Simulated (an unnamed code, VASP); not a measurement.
# Ta2PdSe6: VASP beside the unnamed code

Wanted: the spread between two codes on one cell, functional and k mesh. The cell comes out of the VASP series on this material, whose earlier steps may have relaxed, scaled or displaced it; both programs get it as it stands.

Main program and level: unnamed code; plane waves, with VASP 6.6.1 beside it; band structure at LDA and band structure at LDA, spin-orbit coupling.

## Step 1: The structure

It takes space group C2/m (No. 12, monoclinic). The conventional cell has a = 13.138 Å, b = 3.400 Å, c = 10.751 Å, α = 90.00°, β = 118.28°, γ = 90.00°. Nearest to Ta lie 7 Se at 2.59 to 2.74 Å. Pd has 4 Se at 2.45 Å nearest. Nearest to Se lie 1 Pd at 2.45 Å and 2 Ta at 2.59 Å. Nearest to Se lie 3 Ta at 2.63 to 2.74 Å. Nearest to Se lie 1 Pd at 2.45 Å and 2 Ta at 2.60 Å. Farther neighbours and most contacts between anions are not listed.

Coordinates:

```xyz
9
Lattice="6.5690 -1.6998 0.0000 6.5690 1.6998 0.0000 -5.0943 0.0000 9.4678" Properties=species:S:1:pos:R:3 pbc="T T T"
Ta    7.4244    0.0000    2.7415
Ta    0.6192    0.0000    6.7263
Pd    0.0000    0.0000    0.0000
Se    2.1087    0.0000    1.2382
Se    5.9349    0.0000    8.2296
Se    6.0297    0.0000    5.0948
Se   -1.0480    0.0000    2.2189
Se    9.0916    0.0000    7.2490
Se    2.0139    0.0000    4.3731
```

## Step 2: VASP: band structure, LDA

The same path points are solved in both programs, so levels can be compared one by one.

Lines of VASP's logs that name or quote its potential files are left out.

Contents of INCAR:

```
SYSTEM = Ta2PdSe6
PREC = Accurate
ENCUT = 400
EDIFF = 1E-06
NELM = 100
ISMEAR = 0
SIGMA = 0.02
LREAL = .FALSE.
ALGO = Normal
GGA = CA
NBANDS = 56
LORBIT = 11
LWAVE = .FALSE.
LCHARG = .FALSE.
KPAR = 8
ISIF = 2
```

Contents of POSCAR:

```
Ta2PdSe6
1.0
    6.5689680000     -1.6998340000      0.0000000000
    6.5689680000      1.6998340000      0.0000000000
   -5.0943160000      0.0000000000      9.4678490000
Ta Pd Se
2 1 6
Direct
    0.6773901196      0.6773901196      0.2895620283
    0.3226098804      0.3226098804      0.7104379717
    0.0000000000      0.0000000000      0.0000000000
    0.2112206589      0.2112206589      0.1307840231
    0.7887793411      0.7887793411      0.8692159769
    0.6676103896      0.6676103896      0.5381138066
    0.0111043825      0.0111043825      0.2343583461
    0.9888956175      0.9888956175      0.7656416539
    0.3323896104      0.3323896104      0.4618861934
```

Contents of KPOINTS:

```
Automatic mesh
0
Gamma
12 12 4
0 0 0
```

Contents of KPOINTS_OPT:

```
Line mode
24
Line-mode
Reciprocal
  0.00000000   0.00000000   0.50000000 X
  0.00000000   0.00000000   0.00000000 GAMMA

  0.00000000   0.00000000   0.00000000 GAMMA
  0.00000000  -0.50000000   0.00000000 Y

  0.00000000  -0.50000000   0.50000000 L
  0.00000000   0.00000000   0.00000000 GAMMA

  0.00000000   0.00000000   0.00000000 GAMMA
  0.50000000   0.50000000  -0.50000000 Z

  0.50000000   0.50000000   0.00000000 N
  0.00000000   0.00000000   0.00000000 GAMMA

  0.00000000   0.00000000   0.00000000 GAMMA
  0.50000000   0.00000000  -0.50000000 M

  0.50000000   0.00000000   0.00000000 R
  0.00000000   0.00000000   0.00000000 GAMMA
```

PAW data sets: Ta_pv, Pd and Se (LDA family, release 64).

Run with:

```console
mpirun -np 8 vasp_std
```

Numbers of over 12 decimals in the logs are rounded to 6 here.

Log:

```text
[banner, memory and clock lines left out]
running    8 mpi-ranks, on    1 nodes
 distrk:  each k-point on    1 cores,    8 groups
 distr:  one band on    1 cores,    1 groups

 POSCAR found type information on POSCAR TaPdSe
 POSCAR found :  3 types and       9 ions
|                                                                             |
|           W    W    AA    RRRRR   N    N  II  N    N   GGGG   !!!           |
|           W    W   A  A   R    R  NN   N  II  NN   N  G    G  !!!           |
|           W    W  A    A  R    R  N N  N  II  N N  N  G       !!!           |
|           W WW W  AAAAAA  RRRRR   N  N N  II  N  N N  G  GGG   !            |
|           WW  WW  A    A  R   R   N   NN  II  N   NN  G    G                |
|           W    W  A    A  R    R  N    N  II  N    N   GGGG   !!!           |
|                                                                             |
|     For optimal performance we recommend to set                             |
|       NCORE = 2 up to number-of-cores-per-socket                            |
|     NCORE specifies how many cores store one orbital (NPAR=cpu/NCORE).      |
|     This setting can greatly improve the performance of VASP for DFT.       |
|     The default, NCORE=1 might be grossly inefficient on modern             |
|     multi-core architectures or massively parallel machines. Do your        |
|     Unfortunately you need to use the default for GW and RPA                |
|     calculations (for HF NCORE is supported but not extensively tested      |
|     yet).                                                                   |
|                                                                             |

 LDA part: xc-table for (Slater(with rela. corr.)+CA(PZ))
 , standard interpolation
 POSCAR, INCAR and KPOINTS ok, starting setup
 FFT: planning ... GRIDC
 FFT: planning ... GRID_SOFT
 FFT: planning ... GRID
 WAVECAR not read
 entering main loop
       N       E                     dE             d eps       ncg     rms          rms(c)
DAV:   1     0.404951841113E+03    0.40495E+03   -0.26865E+04 19536   0.882E+02
DAV:   2    -0.390901412544E+02   -0.44404E+03   -0.42095E+03 21720   0.238E+02
DAV:   3    -0.660431903708E+02   -0.26953E+02   -0.26517E+02 22456   0.564E+01
DAV:   4    -0.664500088106E+02   -0.40682E+00   -0.40621E+00 21960   0.742E+00
DAV:   5    -0.664563459049E+02   -0.63371E-02   -0.63366E-02 22824   0.917E-01    0.239E+01
DAV:   6    -0.638183812532E+02    0.26380E+01   -0.84955E+00 20656   0.155E+01    0.112E+01
DAV:   7    -0.633739947429E+02    0.44439E+00   -0.24726E+00 19624   0.909E+00    0.637E+00
DAV:   8    -0.631917707350E+02    0.18222E+00   -0.39544E-01 21272   0.389E+00    0.977E-01
DAV:   9    -0.631881602606E+02    0.36105E-02   -0.52237E-02 21256   0.116E+00    0.482E-01
DAV:  10    -0.631854742423E+02    0.26860E-02   -0.86556E-03 21184   0.644E-01    0.263E-01
DAV:  11    -0.631851939686E+02    0.28027E-03   -0.34982E-03 21312   0.306E-01    0.813E-02
DAV:  12    -0.631851491983E+02    0.44770E-04   -0.48247E-04 20920   0.946E-02    0.594E-02
DAV:  13    -0.631851552669E+02   -0.60685E-05   -0.35093E-05 22400   0.291E-02    0.222E-02
DAV:  14    -0.631851524720E+02    0.27949E-05   -0.10497E-05 21352   0.190E-02    0.655E-03
DAV:  15    -0.631851526217E+02   -0.14978E-06   -0.14935E-06 13104   0.465E-03
   1 F= -.63185153E+02 E0= -.63184902E+02  d E =-.501940E-03
 Start KPOINTS_OPT (optional k-point list driver)
k-point batch [1-164\168]
       N       E                     dE             ncg
DAV:   1     0.367376383971E+04   -0.11896E+06    19664
DAV:   2    -0.690849141676E+05   -0.72759E+05    21952
DAV:   3    -0.734361531828E+05   -0.43512E+04    22392
DAV:   4    -0.735058092731E+05   -0.69656E+02    21352
DAV:   5    -0.735072308012E+05   -0.14215E+01    24624
DAV:   6    -0.735072690208E+05   -0.38220E-01    22528
DAV:   7    -0.735072709275E+05   -0.19067E-02    24472
DAV:   8    -0.735072709698E+05   -0.42348E-04    17440
DAV:   9    -0.735072709721E+05   -0.22626E-05    13352
DAV:  10    -0.735072709726E+05   -0.50972E-06    13112
k-point batch [165-168\168]
       N       E                     dE             ncg
DAV:   1     0.120233827804E+06   -0.25974E+03      464
DAV:   2     0.118409401336E+06   -0.18244E+04      528
DAV:   3     0.118303358890E+06   -0.10604E+03      552
DAV:   4     0.118301601632E+06   -0.17573E+01      504
DAV:   5     0.118301565213E+06   -0.36419E-01      584
DAV:   6     0.118301564095E+06   -0.11184E-02      552
DAV:   7     0.118301564042E+06   -0.52943E-04      608
DAV:   8     0.118301564041E+06   -0.11719E-05      424
DAV:   9     0.118301564041E+06   -0.42666E-07      328
```

Hardware: 8 MPI ranks of Intel Xeon 6975P-C (Granite Rapids), shared host.

OUTCAR, selected parts (step 2):

```text
ion  position               nearest neighbor table
   1  0.677  0.677  0.290-   4 2.59   4 2.59   7 2.60   7 2.60   9 2.63   9 2.63   6 2.74   3 3.34
                             3 3.34
   2  0.323  0.323  0.710-   5 2.59   5 2.59   8 2.60   8 2.60   6 2.63   6 2.63   9 2.74   3 3.34
                             3 3.34
   3  0.000  0.000  0.000-   4 2.45   5 2.45   7 2.45   8 2.45   1 3.34   1 3.34   2 3.34   2 3.34

  LATTYP: Found a base centered monoclinic cell.
 ALAT       =    13.1379360000
 B/A-ratio  =     0.2587672828
 C/A-ratio  =     0.8183463708
 COS(beta)  =    -0.4738289351

 Subroutine GETGRP returns: Found  4 space group operations
 (whereof  4 operations were pure point group operations)

The static configuration has the point symmetry C_2h.

 Found    164 irreducible k-points:

   k-points           NKPTS =    164   k-points in BZ     NKDIM =    164   number of bands    NBANDS=     56

   dimension x,y,z NGX =    48 NGY =   48 NGZ =   70
   dimension x,y,z NGXF=    96 NGYF=   96 NGZF=  140

   ENCUT  =  400.0 eV  29.40 Ry    5.42 a.u.  11.07 11.07 17.53*2*pi/ulx,y,z

   NELECT =      68.0000    total number of electrons

 k-points in reciprocal lattice and weights: Automatic mesh
   0.00000000  0.00000000  0.00000000       0.002
   0.08333333  0.00000000 -0.00000000       0.007
   0.16666667 -0.00000000 -0.00000000       0.007
   0.25000000  0.00000000 -0.00000000       0.007
   0.33333333 -0.00000000 -0.00000000       0.007
   0.41666667  0.00000000 -0.00000000       0.007
   0.50000000  0.00000000 -0.00000000       0.003
   0.08333333  0.08333333 -0.00000000       0.003
   0.16666667  0.08333333 -0.00000000       0.007
[...]
-0.41666667  0.41666667  0.50000000       0.003
   0.50000000  0.50000000  0.50000000       0.002

 average (electrostatic) potential at core
       1 -39.9862       2 -39.9862       3 -77.3249       4 -60.5450       5 -60.5450
       6 -60.4441       7 -60.6346       8 -60.6346       9 -60.4441

 E-fermi :   3.6682

 k-point     1 :       0.0000    0.0000    0.0000
  band No.  band energies     occupation
    ...
     30       2.3076      2.00000
     31       2.6039      2.00000
     32       3.0191      2.00000
     33       3.6559      1.61244
     34       3.6771      0.52791
     35       4.1036      0.00000
     36       5.0217      0.00000
     37       5.3601      0.00000
     38       5.5197      0.00000
     39       6.0840      0.00000
    ...

 k-point     2 :       0.0833    0.0000   -0.0000
  band No.  band energies     occupation
    ...
     30       2.3891      2.00000
     31       2.6526      2.00000
     32       3.0576      2.00000
     33       3.1739      2.00000
     34       3.5810      2.00000
     35       4.2594      0.00000
     36       5.0903      0.00000
     37       5.2666      0.00000
     38       5.7048      0.00000
     39       6.0842      0.00000
    ...

 k-point     3 :       0.1667   -0.0000   -0.0000
  band No.  band energies     occupation
    ...
     30       2.3372      2.00000
     31       2.4111      2.00000
     32       2.5563      2.00000
     33       3.0239      2.00000
     34       3.5120      2.00000
     35       4.4676      0.00000
     36       5.2155      0.00000
     37       5.2496      0.00000
     38       5.8115      0.00000
     39       6.0795      0.00000
    ...

  Total       -2.2274807     -5.2608729     -5.7549687      0.0000000      0.0000000     -0.6562430
  in kB      -16.8787220    -39.8642329    -43.6082411      0.0000000      0.0000000     -4.9726772
  external PRESSURE =     -33.4503987 kB  Pullay stress =       0.0000000 kB

  energy-cutoff  :      400.00
  volume of cell :      211.44
      direct lattice vectors                 reciprocal lattice vectors
     6.568968000 -1.699834000  0.000000000     0.076115457 -0.294146370  0.040955046
     6.568968000  1.699834000  0.000000000     0.076115457  0.294146370  0.040955046
    -5.094316000  0.000000000  9.467849000     0.000000000  0.000000000  0.105620611

 POSITION                                       TOTAL-FORCE (eV/Angst)
 -----------------------------------------------------------------------------------
      7.42439      0.00000      2.74153        -0.005486      0.000000      0.030317
      0.61923      0.00000      6.72632         0.005486      0.000000     -0.030317
      0.00000      0.00000      0.00000         0.000000      0.000000      0.000000
      2.10875      0.00000      1.23824         0.028054      0.000000     -0.011959
      5.93487      0.00000      8.22961        -0.028054      0.000000      0.011959
      6.02970      0.00000      5.09478         0.003496      0.000000      0.023356
     -1.04801      0.00000      2.21887         0.001074      0.000000      0.007175
      9.09163      0.00000      7.24898        -0.001074      0.000000     -0.007175
      2.01392      0.00000      4.37307        -0.003496      0.000000     -0.023356
 -----------------------------------------------------------------------------------
    total drift:                               -0.000000      0.000000      0.000000

  FREE ENERGIE OF THE ION-ELECTRON SYSTEM (eV)
  ---------------------------------------------------
  free  energy   TOTEN  =       -63.1851526217 eV

  energy  without entropy=      -63.1846506813  energy(sigma->0) =      -63.18490165

 total charge
# of ion       s       p       d       tot
------------------------------------------
    1        0.301   6.172   2.312   8.785
    2        0.301   6.172   2.312   8.785
    3        0.469   0.546   8.524   9.538
    4        1.478   2.336   0.053   3.867
    5        1.478   2.336   0.053   3.867
    6        1.477   2.332   0.048   3.858
    7        1.480   2.317   0.053   3.850
    8        1.480   2.317   0.053   3.850
    9        1.477   2.332   0.048   3.858
--------------------------------------------------
tot          9.943  26.859  13.457  50.258

[... 3 further parts left out ...]
```

The run ends at a pressure of -3.35 GPa, with forces up to 0.031 eV/Å.

(Continued in part 2 of 3.)

[Lines on the potential files, build, host, timing and source positions are cut from VASP's logs without a mark.]

[Logs are printed without paths, hosts, clocks, repeated set-up lines and the standing remarks that a program may print on its own settings, such as how far it seeks lower states.]

[Hosts, paths, dates, database ids (printed as entryN), source tags and the programs' standing remarks are cut or masked in the printed files.]
